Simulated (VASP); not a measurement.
# CuSn (P6_3/mmc) in VASP: single point with PBEsol

Aim: the single point of CuSn with PBEsol.

Program: VASP 6.6.1. These are calculated values, not measurements. Logs are shortened: lines on timing, memory, paths and dates and some standing lists are left out, and cuts for length are marked.

## (1) The cell of the first run

Symmetry: P6_3/mmc, No. 194, hexagonal system. The conventional cell has a = 4.074 Å, b = 4.074 Å, c = 4.920 Å, α = 90.00°, β = 90.00°, γ = 120.00°. Cu (site symmetry -3m) has 2 Cu at 2.46 Å and 6 Sn at 2.65 Å within 3.2 Å. Within 3.5 Å of Sn (site symmetry -6m2) lie 6 Cu at 2.65 Å and 6 Sn at 3.40 Å.

## (2) Single point, PBEsol

INCAR

```
SYSTEM = CuSn
PREC = Accurate
ENCUT = 600
EDIFF = 1E-6
ISMEAR = 0
SIGMA = 0.1
LREAL = .False.
LASPH = .True.
NELM = 120
ALGO = Normal
ISIF = 2
LWAVE = .False.
LCHARG = .False.
GGA = PS
NBANDS = 33
GGA_COMPAT = .False.
```

KPOINTS

```
Automatic mesh
0
Gamma
  12 12 8
  0 0 0
```

POSCAR

```
CuSn
1.0
    4.0739521382      0.0000000000      0.0000000000
   -2.0369760691      3.5281460455      0.0000000000
    0.0000000000      0.0000000000      4.9202481097
Cu Sn
2 2
Direct
    0.0000000000      0.0000000000      0.0000000000
    0.0000000000      0.0000000000      0.5000000000
    0.3333333333      0.6666666667      0.2500000000
    0.6666666667      0.3333333333      0.7500000000
```

Potentials or basis: VASP PAW PBE potentials, release 64 (Cu, Sn_d).

The run is started by

```sh
$ cat potpaw_PBE.64/Cu/POTCAR potpaw_PBE.64/Sn_d/POTCAR > POTCAR
$ mpirun -np 1 vasp_std > vasp.out
```

OUTCAR:

```text
SYSTEM = CuSn
   PREC = Accurate
   ENCUT = 600
   EDIFF = 1E-6
   ISMEAR = 0
   LREAL = .False.
   LASPH = .True.
   NELM = 120
   ISIF = 2
   GGA = PS

 ion  position               nearest neighbor table
   1  0.000  0.000  0.000-   2 2.46   2 2.46   4 2.65   3 2.65   4 2.65   3 2.65   4 2.65   3 2.65

   2  0.000  0.000  0.500-   1 2.46   1 2.46   4 2.65   3 2.65   4 2.65   3 2.65   4 2.65   3 2.65

   3  0.333  0.667  0.250-   1 2.65   2 2.65   1 2.65   2 2.65   1 2.65   2 2.65   4 3.40   4 3.40
                             4 3.40   4 3.40   4 3.40   4 3.40
   4  0.667  0.333  0.750-   1 2.65   2 2.65   1 2.65   2 2.65   1 2.65   2 2.65   3 3.40   3 3.40
                             3 3.40   3 3.40   3 3.40   3 3.40

  LATTYP: Found a hexagonal cell.
 ALAT       =     4.0739521382
 C/A-ratio  =     1.2077334104

  Lattice vectors:

 A1 = (   4.0739521382,   0.0000000000,   0.0000000000)
 A2 = (  -2.0369760691,   3.5281460455,   0.0000000000)
 A3 = (   0.0000000000,   0.0000000000,   4.9202481097)

Analysis of symmetry for initial positions (statically):
=====================================================================
 Subroutine PRICEL returns:
 Original cell was already a primitive cell.

 Routine SETGRP: Setting up the symmetry group for a
 hexagonal supercell.

 Subroutine GETGRP returns: Found 24 space group operations
 (whereof 12 operations were pure point group operations)
 out of a pool of 24 trial point group operations.

The static configuration has the point symmetry D_3d.
 The point group associated with its full space group is D_6h.

Analysis of symmetry for dynamics (positions and initial velocities):
=====================================================================
 Subroutine PRICEL returns:
 Original cell was already a primitive cell.

 Routine SETGRP: Setting up the symmetry group for a
 hexagonal supercell.

 Subroutine GETGRP returns: Found 24 space group operations
 (whereof 12 operations were pure point group operations)
 out of a pool of 24 trial point group operations.

The dynamic configuration has the point symmetry D_3d.
 The point group associated with its full space group is D_6h.

 Subroutine INISYM returns: Found 24 space group operations
 (whereof 12 operations are pure point group operations),
 and found     1 'primitive' translations

----------------------------------------------------------------------------------------

                                     Primitive cell

  volume of cell :      70.7212

  direct lattice vectors                    reciprocal lattice vectors
     4.073952138  0.000000000  0.000000000     0.245461892  0.141717489  0.000000000
    -2.036976069  3.528146046  0.000000000     0.000000000  0.283434979  0.000000000
     0.000000000  0.000000000  4.920248110     0.000000000  0.000000000  0.203241783

  length of vectors
     4.073952138  4.073952138  4.920248110     0.283434979  0.283434979  0.203241783

  position of ions in fractional coordinates (direct lattice)
     0.000000000  0.000000000  0.000000000
     0.000000000  0.000000000  0.500000000
     0.333333333  0.666666667  0.250000000
     0.666666667  0.333333333  0.750000000

  ion indices of the primitive-cell ions
   primitive index   ion index
                 1           1
                 2           2
                 3           3
                 4           4

----------------------------------------------------------------------------------------

 KPOINTS: Automatic mesh

Automatic generation of k-mesh.
 Grid dimensions read from file:
 generate k-points for:   12   12    8

 Generating k-lattice:

  Cartesian coordinates                     Fractional coordinates (reciprocal lattice)
     0.020455158  0.011809791  0.000000000     0.083333333  0.000000000  0.000000000
     0.000000000  0.023619582  0.000000000     0.000000000  0.083333333  0.000000000
     0.000000000  0.000000000  0.025405223     0.000000000  0.000000000  0.125000000

  Length of vectors
     0.023619582  0.023619582  0.025405223

  Shift w.r.t. Gamma in fractional coordinates (k-lattice)
     0.000000000  0.000000000  0.000000000

 Subroutine IBZKPT returns following result:
 ===========================================

 Found     95 irreducible k-points:

 Following reciprocal coordinates:
            Coordinates               Weight
  0.000000  0.000000  0.000000      1.000000
  0.083333 -0.000000  0.000000      6.000000
  0.166667 -0.000000  0.000000      6.000000
  0.250000 -0.000000  0.000000      6.000000
  0.333333  0.000000  0.000000      6.000000
  0.416667 -0.000000  0.000000      6.000000
[... 16 lines left out ...]
  0.250000 -0.000000  0.125000     12.000000
  0.333333  0.000000  0.125000     12.000000
 [... further k-points ...]
   k-points           NKPTS =     95   k-points in BZ     NKDIM =     95   number of bands    NBANDS=     33
   number of dos      NEDOS =    301   number of ions     NIONS =      4
   total plane-waves  NPLWV =  51840
   dimension x,y,z NGX =    36 NGY =   36 NGZ =   40
   dimension x,y,z NGXF=    72 NGYF=   72 NGZF=   80
   ions per type =               2   2
   NGX,Y,Z   is equivalent  to a cutoff of  14.69, 14.69, 13.52 a.u.
   NGXF,Y,Z  is equivalent  to a cutoff of  29.38, 29.38, 27.03 a.u.
 SYSTEM =  CuSn
   PREC   = accura    normal or accurate (medium, high low for compatibility)
   ISTART =      0    job   : 0-new  1-cont  2-samecut
   ICHARG =      2    charge: 1-file 2-atom 10-const
   ISPIN  =      1    spin polarized calculation?
   LNONCOLLINEAR =      F non collinear calculations
   LSORBIT =      F    spin-orbit coupling
   LASPH  =      T    aspherical Exc in radial PAW
   ENCUT  =  600.0 eV  44.10 Ry    6.64 a.u.   8.14  8.14  9.83*2*pi/ulx,y,z
   NELM   =    120;   NELMIN=  2; NELMDL= -5     # of ELM steps
   EDIFF  = 0.1E-05   stopping-criterion for ELM
   LREAL  =      F    real-space projection
   EDIFFG = 0.1E-04   stopping-criterion for IOM
   NSW    =      0    number of steps for IOM
   IBRION =     -1    ionic relax: 0-MD 1-quasi-New 2-CG
   NFREE  =      0    steps in history (QN), initial steepest desc. (CG)
   ISIF   =      2    stress and relaxation
   ISYM   =      2    0-nonsym 1-usesym 2-fastsym
   POTIM  = 0.5000    time-step for ionic-motion
   TEBEG  =    0.0;   TEEND  =   0.0 temperature during run
   PSTRESS=    0.0 pullay stress
   NELECT =      50.0000    total number of electrons
   NUPDOWN=      -1.0000    fix difference up-down
   EMIN   =  10.00;   EMAX   =-10.00  energy-range for DOS
   EFERMI =   0.00;   METHOD = LEGACY
   ISMEAR =     0;   SIGMA  =   0.10  broadening in eV -4-tet -1-fermi 0-gaus
   EFERMI_NEDOS =   21; number of points for ismear=-14 and -15
   IALGO  =     38    algorithm
   IMIX   =      4    mixing-type and parameters
     AMIX     =   0.40;   BMIX     =  1.00
     AMIX_MAG =   1.60;   BMIX_MAG =  1.00
  volume/ion in A,a.u.               =      17.68       119.31
  Fermi-wavevector in a.u.,A,eV,Ry     =   1.458417  2.756008 28.939316  2.126980
  Thomas-Fermi vector in A             =   2.575104
   LORBIT       =      0    0 simple, 1 ext, 2 COOP (PROOUT), +10 PAW based schemes
   GGA     = PS    functional components
   LHFCALC =     F    Hartree Fock is set to
   AEXX    =    0.0000 exact exchange contribution
   IVDW    =     0    specifies the selected vdW correction
   LEPSILON=     F    determine dielectric tensor
   LRPA    =     F    only Hartree local field effects (RPA)
 non-spin polarized calculation
 Gauss-broadening in eV      SIGMA  =   0.10
  energy-cutoff  :      600.00
  volume of cell :       70.72
 maximum number of plane-waves:      2380
 NGX is ok and might be reduce to    36
   NGX = 17   NGY = 17   NGZ = 19

 number of electron      50.0000023 magnetization

 Free energy of the ion-electron system (eV)
  ---------------------------------------------------
  ext. energy  EPLUGINS =         0.00000000
  ---------------------------------------------------
  free energy    TOTEN  =       -17.32005654 eV

  energy without entropy =      -17.31391415  energy(sigma->0) =      -17.31698535

 E-fermi :   9.0227     XC(G=0): -11.6992

 val. band max:        9.0114838052   @ k =   0.1667   0.1667   0.2500
 cond. band min:       9.0541882434   @ k =   0.2500  -0.0000   0.2500
 fundamental gap:      0.0427044382
 Fermi energy:         9.0226910489

 k-point     1 :       0.0000    0.0000    0.0000
  band No.  band energies     occupation
      1     -12.4377      2.00000
      2     -12.4377      2.00000
      3     -12.4025      2.00000
      4     -12.3580      2.00000
      5     -12.3580      2.00000
      6     -12.3508      2.00000
[... 25 lines left out ...]
     32      16.5074      0.00000
     33      16.6992      0.00000

 k-point     2 :       0.0833   -0.0000    0.0000
  band No.  band energies     occupation
      1     -12.4392      2.00000
      2     -12.4366      2.00000
      3     -12.4024      2.00000
      4     -12.3635      2.00000
      5     -12.3574      2.00000
      6     -12.3477      2.00000
[... 25 lines left out ...]
     32      16.1965      0.00000
     33      16.4713      0.00000

 k-point     3 :       0.1667   -0.0000    0.0000
  band No.  band energies     occupation
      1     -12.4432      2.00000
      2     -12.4341      2.00000
      3     -12.4032      2.00000
      4     -12.3710      2.00000
      5     -12.3546      2.00000
      6     -12.3415      2.00000
[... 25 lines left out ...]
     32      16.0226      0.00000
     33      16.1224      0.00000

 k-point     4 :       0.2500   -0.0000    0.0000
  band No.  band energies     occupation
      1     -12.4484      2.00000
      2     -12.4320      2.00000
      3     -12.4076      2.00000
      4     -12.3731      2.00000
      5     -12.3497      2.00000
      6     -12.3343      2.00000
[... 673 lines left out ...]
     32      15.4360      0.00000
     33      16.4401      0.00000

 k-point    23 :       0.2500   -0.0000    0.1250
  band No.  band energies     occupation
      1     -12.4455      2.00000
      2     -12.4333      2.00000
      3     -12.4032      2.00000
      4     -12.3728      2.00000
      5     -12.3506      2.00000
      6     -12.3409      2.00000
[... 25 lines left out ...]
     32      15.8475      0.00000
     33      17.0564      0.00000

 k-point    24 :       0.3333    0.0000    0.1250
  band No.  band energies     occupation
      1     -12.4490      2.00000
      2     -12.4332      2.00000
      3     -12.4089      2.00000
      4     -12.3709      2.00000
      5     -12.3456      2.00000
      6     -12.3336      2.00000
[... 25 lines left out ...]
     32      16.6042      0.00000
     33      17.7155      0.00000

 [... further k-points ...]

------------------------ aborting loop because EDIFF is reached ----------------------------------------

  FORCE on cell =-STRESS in cart. coord.  units (eV):
  Direction    XX          YY          ZZ          XY          YZ          ZX
  --------------------------------------------------------------------------------------
  -------------------------------------------------------------------------------------
  Total        1.5742101      1.5742101      1.6760389      0.0000000      0.0000000     -0.0000000
  in kB       35.6634853     35.6634853     37.9704021      0.0000000      0.0000000     -0.0000000
  external PRESSURE =      36.4324576 kB  Pullay stress =       0.0000000 kB

 VOLUME and BASIS-vectors are now :
 -----------------------------------------------------------------------------
  energy-cutoff  :      600.00
  volume of cell :       70.72
      direct lattice vectors                 reciprocal lattice vectors
     4.073952138  0.000000000  0.000000000     0.245461892  0.141717489  0.000000000
    -2.036976069  3.528146046  0.000000000     0.000000000  0.283434979  0.000000000
     0.000000000  0.000000000  4.920248110     0.000000000  0.000000000  0.203241783

 POSITION                                       TOTAL-FORCE (eV/Angst)
 -----------------------------------------------------------------------------------
      0.00000      0.00000      0.00000         0.000000      0.000000      0.000000
      0.00000      0.00000      2.46012         0.000000      0.000000      0.000000
     -0.00000      2.35210      1.23006        -0.000000      0.000000     -0.000000
      2.03698      1.17605      3.69019         0.000000     -0.000000      0.000000
 -----------------------------------------------------------------------------------
    total drift:                               -0.000000      0.000000     -0.000000

  FREE ENERGIE OF THE ION-ELECTRON SYSTEM (eV)
  ---------------------------------------------------
  free  energy   TOTEN  =       -17.3200565394 eV

  energy  without entropy=      -17.3139141539  energy(sigma->0) =      -17.31698535
```

It took 3.6 min on 1 thread of Intel Xeon 8481C, shared host; peak memory 0.38 GiB.

What came out:

```yaml
Free_energy: -17.3201 eV
Pressure: 3.6 GPa
Band_gap_on_the_k_mesh: zero (bands 25 and 26 overlap by 4.86 eV)
```

Caveat: the cell stands under pressure; the PAW data sets were made with another functional, which shifts forces and pressure a little; spin-orbit coupling is left out, which moves the levels of the heavy elements.

The gap in the log of VASP goes by the Fermi energy; the results here count the filled bands.